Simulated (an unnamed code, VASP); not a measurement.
Given: the input of a run of VASP 6.6.1 on CrBr2.

File INCAR:

```
SYSTEM = CrBr2
PREC = Accurate ; ENCUT = 520
EDIFF = 1E-6 ; ISMEAR = 0
SIGMA = 0.011 ; LREAL = .False.
LASPH = .True. ; NELM = 150
ALGO = Normal ; ISIF = 2
LWAVE = .False. ; LCHARG = .False.
ISPIN = 2 ; MAGMOM = 0 0 3
LORBIT = 11 ; LMAXMIX = 4
GGA = PE
```

File KPOINTS:

```
Automatic mesh
0
Gamma
  8 8 4
  0 0 0
```

File POSCAR:

```
CrBr2
1.0
    3.7446690000     -1.8310550000      0.0000000000
    3.7446690000      1.8310550000      0.0000000000
   -0.7268470000      0.0000000000      6.4659460000
Br Cr
2 1
Direct
    0.3542260000      0.3542260000      0.7667720000
    0.6457740000      0.6457740000      0.2332280000
    0.0000000000      0.0000000000      0.0000000000
```

Potentials or basis: VASP PAW PBE potentials, release 64 (Br, Cr_pv).

The run is started by

```bash
$ cat potpaw_PBE.64/Br/POTCAR potpaw_PBE.64/Cr_pv/POTCAR > POTCAR
$ mpirun -np 1 vasp_std > vasp.out
```

Translate it to the unnamed code. Potentials there: unnamed-code PAW.

As run (the cutoff follows the program's own potentials):

Contents of input.yaml:

```yaml
crystal:
  lattice:
    - [3.744669, -1.831055, 0.0]
    - [3.744669, 1.831055, 0.0]
    - [-0.726847, 0.0, 6.465946]
  atoms:
    - { symbol: Br, position: [0.354226, 0.354226, 0.766772] }
    - { symbol: Br, position: [0.645774, 0.645774, 0.233228] }
    - { symbol: Cr, position: [0.0, 0.0, 0.0], spin: 3.0 }
hamiltonian:
  xc: pbe
  pseudopotentials: { kind: paw }
magnetization:
  spin_polarized: true
kpoints:
  mp_grid: { grid: [8, 8, 4] }
scf:
  occupations: { method: gaussian, width: 0.011 }
output:
  forces: true
  stress: true
  eigenvalues: true
```

Potentials or basis: unnamed-code PAW.

Launch:

```console
$ dft run input.yaml --threads 1 --pin off --max-ram 3584MiB --backend cpu --events-out ev --progress --plain --runs-dir out
```

Both were run:

|  | VASP | unnamed code | unnamed code less VASP |
| --- | --- | --- | --- |
| gap on the k mesh at the Fermi level (eV) | 0.49 | 0.51 | +0.018 |
| least direct gap on the mesh (eV) | 0.69 | 0.71 | +0.019 |
| pressure (GPa) | -0.2 | -0.2 | -0.01 |
| largest component of the traceless stress (GPa) | 0.24 | 0.26 | +0.017 |
| rms of the force components (eV/Å) | 0.061 | 0.064 | +0.0036 |
| net moment per atom (μB) | 1.33 | 1.33 | 0.000 |
| size of the moment on the site where the two differ most (μB) | 3.69 | 3.51 | -0.187 |

Site moments also hang on the region over which each program counts them. Atom by atom the forces differ by 0.004 eV/Å (rms over components). With one functional, cell and mesh, what is left measures potentials, basis and numerics. The two sets of potentials don't hold the same shells in valence.

Caveats: this functional lacks dispersion, which binds the layers, so the pressure and a relaxed spacing across them are unreliable. A k mesh can miss the band edges. As with any semilocal functional, this PBE gap is likely too small.

Run times:

|  | VASP | unnamed code |
| --- | --- | --- |
| wall time | not given | 17 s |
| run on | 1 core | 1 thread |
| processor | Intel Xeon 6975P-C (Granite Rapids) | Intel Xeon at 2.3 GHz |
| launch command | `mpirun -np 1 vasp_std > vasp.out` | `dft run input.yaml --threads 1 --pin off --max-ram 3584MiB --backend cpu --events-out ev --progress --plain --runs-dir out` |

Each time is that of a single run on a host shared with other jobs, which can slow it. A time includes anything else that the run computed. The unnamed code was a development build.
